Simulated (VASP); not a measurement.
# EuIr2 (Fd-3m) in VASP: further runs, part 2 of 2

VASP 6.6.1. The steps go on from the part before.

### Step 4. Single point, PBEsol, collinear spin, antiferromagnetic start

The input, INCAR:

```
SYSTEM = EuIr2
ALGO = Normal
EDIFF = 1E-7
ENCUT = 520
GGA = PS
ISIF = 2
ISMEAR = 1
ISPIN = 2
LASPH = .TRUE.
LCHARG = .FALSE.
LMAXMIX = 6
LORBIT = 11
LREAL = .FALSE.
LWAVE = .FALSE.
MAGMOM = 4.9 -4.9 0 0 0 0
NBANDS = 48
NELM = 150
PREC = Accurate
SIGMA = 0.1
```

The input, KPOINTS:

```
k-points
0
G
  6 6 6
  0 0 0
```

The input, POSCAR:

```
EuIr2
1.0
    0.0000000000      3.8170700000      3.8170700000
    3.8170700000      0.0000000000      3.8170700000
    3.8170700000      3.8170700000      0.0000000000
Eu Ir
2 4
Direct
    0.7500000000      0.7500000000      0.7500000000
    0.5000000000      0.5000000000      0.5000000000
    0.1250000000      0.6250000000      0.1250000000
    0.1250000000      0.1250000000      0.6250000000
    0.6250000000      0.1250000000      0.1250000000
    0.1250000000      0.1250000000      0.1250000000
```

Potentials or basis: VASP PAW PBE potentials, release 64 (Eu, Ir).

Command:

```console
$ cat potpaw_PBE.64/Eu/POTCAR potpaw_PBE.64/Ir/POTCAR > POTCAR
$ mpirun -np 1 vasp_std > vasp.out
```

OUTCAR:

```text
SYSTEM = EuIr2
   EDIFF = 1E-7
   ENCUT = 520
   GGA = PS
   ISIF = 2
   ISMEAR = 1
   ISPIN = 2
   LASPH = .TRUE.
   LORBIT = 11
   LREAL = .FALSE.
   NELM = 150
   PREC = Accurate

 ion  position               nearest neighbor table
   1  0.750  0.750  0.750-   3 3.16   4 3.16   5 3.16   6 3.16   6 3.16   6 3.16   4 3.16   5 3.16
                             3 3.16   3 3.16   4 3.16   5 3.16   2 3.31   2 3.31   2 3.31   2 3.31
   2  0.500  0.500  0.500-   6 3.16   6 3.16   3 3.16   4 3.16   5 3.16   4 3.16   3 3.16   5 3.16
                             6 3.16   3 3.16   4 3.16   5 3.16   1 3.31   1 3.31   1 3.31   1 3.31
   3  0.125  0.625  0.125-   6 2.70   4 2.70   4 2.70   5 2.70   6 2.70   5 2.70   1 3.16   2 3.16
[... 1844 lines left out ...]
      3.81707      3.81707      3.81707        -0.000000     -0.000000     -0.000000
      2.86280      0.95427      2.86280         0.000000      0.000000      0.000000
      2.86280      2.86280      0.95427         0.000000      0.000000      0.000000
      0.95427      2.86280      2.86280         0.000000      0.000000      0.000000
      0.95427      0.95427      0.95427         0.000000      0.000000      0.000000
 -----------------------------------------------------------------------------------
    total drift:                               -0.000000     -0.000000      0.000000

  FREE ENERGIE OF THE ION-ELECTRON SYSTEM (eV)
  ---------------------------------------------------
  free  energy   TOTEN  =       -65.8281095953 eV

  energy  without entropy=      -65.8288836847  energy(sigma->0) =      -65.82836763

 total charge

# of ion       s       p       d       f       tot
--------------------------------------------------
    1        2.057   5.710   0.516   6.446  14.730
    2        2.057   5.710   0.516   6.446  14.730
    3        0.727   0.544   7.001   0.000   8.273
    4        0.727   0.544   7.001   0.000   8.273
    5        0.727   0.544   7.001   0.000   8.273
    6        0.727   0.544   7.001   0.000   8.273
--------------------------------------------------
tot          7.020  13.598  29.038  12.892  62.549

 magnetization (x)

# of ion       s       p       d       f       tot
--------------------------------------------------
    1       -0.006  -0.090   0.078   6.370   6.351
    2        0.006   0.090  -0.078  -6.370  -6.351
    3        0.000   0.000   0.000   0.000   0.000
    4        0.000   0.000   0.000   0.000   0.000
    5        0.000   0.000   0.000   0.000   0.000
    6        0.000   0.000   0.000   0.000   0.000
--------------------------------------------------
tot          0.000  -0.000  -0.000   0.000  -0.000
```

stdout:

```text
POSCAR found type information on POSCAR EuIr
 POSCAR found :  2 types and       6 ions
 scaLAPACK will be used
 -----------------------------------------------------------------------------
|                                                                             |
|                                                                             |
|     You enforced a specific xc type in the INCAR file but a different       |
|     I HOPE YOU KNOW WHAT YOU ARE DOING!                                     |
|                                                                             |
 -----------------------------------------------------------------------------

 LDA part: xc-table for (Slater+PW92), standard interpolation
 POSCAR, INCAR and KPOINTS ok, starting setup
 FFT: planning ... GRIDC
 FFT: planning ... GRID_SOFT
 FFT: planning ... GRID
 WAVECAR not read
 entering main loop
```

It took 14 min on 1 thread of Intel Xeon 6975P-C (Granite Rapids), shared host; peak memory 0.34 GiB.

Results:

- Free energy: -65.8281 eV
- Pressure: -5.7 GPa
- Band gap on the k mesh: zero (filled and empty bands overlap)
- Net moment: 0.00 μB per cell
- Site moments: Eu +6.35, -6.35; Ir +0.00 μB
- Valence electrons inside the program's atomic spheres: Eu 14.73; Ir 8.27

Levels at points of the mesh, in eV from the Fermi level:
Spin up:
| k point | band 31 | band 32 | band 33 | band 34 | band 35 | band 36 | band 37 | band 38 | band 39 | band 40 |
| --- | --- | --- | --- | --- | --- | --- | --- | --- | --- | --- |
| (0.00, 0.00, 0.00) | -0.11 | -0.11 | -0.11 | -0.06 | -0.06 | 0.87 | 0.87 | 0.87 | 1.17 | 2.22 |
| (0.50, 0.00, 0.00) | -0.27 | -0.21 | -0.21 | 0.02 | 0.02 | 0.02 | 1.60 | 1.82 | 1.82 | 2.22 |
| (0.50, 0.50, 0.00) | -0.28 | -0.27 | -0.21 | -0.21 | -0.20 | -0.06 | -0.06 | 1.24 | 1.36 | 3.29 |
Spin down:
```csv
k point,band 33,band 34,band 35,band 36,band 37,band 38
"(0.00, 0.00, 0.00)",-0.11,-0.06,-0.06,0.87,0.87,0.87
"(0.50, 0.00, 0.00)",-0.21,0.02,0.02,0.02,1.60,1.82
"(0.50, 0.50, 0.00)",-0.21,-0.21,-0.20,-0.06,-0.06,1.24
```

Caveat: the cell stands under tension; the antiferromagnetic order is the one typed at the start, and another may lie lower; the PAW data sets were made with another functional, which shifts forces and pressure a little; spin-orbit coupling is left out, which moves the levels of the heavy elements; semilocal functionals describe open f shells poorly, which spoils levels, moments and volumes.

### Step 5. The runs side by side

```csv
smearing,gap on the mesh (eV),pressure (GPa),moment (μB)
methfessel-paxton 0.25 eV,none,-5.8,0.00
methfessel-paxton 0.15 eV,none,-5.7,0.00
methfessel-paxton 0.1 eV,none,-5.7,0.00
```

Alike in all rows: task single point; level PBEsol; potentials or basis VASP PAW PBE potentials, release 64 (Eu, Ir); spin collinear, antiferromagnetic start; cell as given; k mesh 6 × 6 × 6; cutoff (eV) 520.

Caveats: the cell stands under tension; the antiferromagnetic order is the one typed at the start, and another may lie lower; the PAW data sets were made with another functional, which shifts forces and pressure a little; spin-orbit coupling is left out, which moves the levels of the heavy elements; semilocal functionals describe open f shells poorly, which spoils levels, moments and volumes.

Absolute energies hang on the potentials; compare differences alone.
